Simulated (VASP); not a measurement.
HfRh3, 4 atoms in the cell. Symmetry: Pm-3m, No. 221, cubic system. The conventional cell has a = 3.948 Å, b = 3.948 Å, c = 3.948 Å, α = 90.00°, β = 90.00°, γ = 90.00°. Hf (site symmetry m-3m) is surrounded by 12 Rh at 2.79 Å. Around Rh (site symmetry 4/mmm) lie 4 Hf at 2.79 Å and 8 Rh at 2.79 Å. The cell comes from a database or a generator and needn't be the stable form of this composition.

| Quantity | Value |
| --- | --- |
| Program | VASP 6.6.1 |
| Task | single point |
| Functional | PBE |
| Potentials or basis | VASP PAW PBE potentials, release 64 (Hf_pv, Rh_pv) |
| Cutoff | 520 eV |
| k mesh | 4 × 4 × 4 |
| Occupations | gaussian, width 0.1 eV |
| Spin | no spin polarisation |
| Dipole correction | no |
| Further INCAR settings | ALGO = Fast; EDIFF = 1e-07; NBANDS = 36 |

Potentials or basis: VASP PAW PBE potentials, release 64 (Hf_pv, Rh_pv).

Command:

```console
$ cat potpaw_PBE.64/Hf_pv/POTCAR potpaw_PBE.64/Rh_pv/POTCAR > POTCAR
$ mpirun -np 1 vasp_std > vasp.out
```

Hardware: 1 thread of Intel(R) Xeon(R) Platinum 8488C (Sapphire Rapids) (shared host).

How long does it take, and how much memory?

Wall time 42 s on 1 thread of Intel(R) Xeon(R) Platinum 8488C (Sapphire Rapids) (shared host), peak memory 0.16 GiB. Counts: scf iterations 19, k points 10.
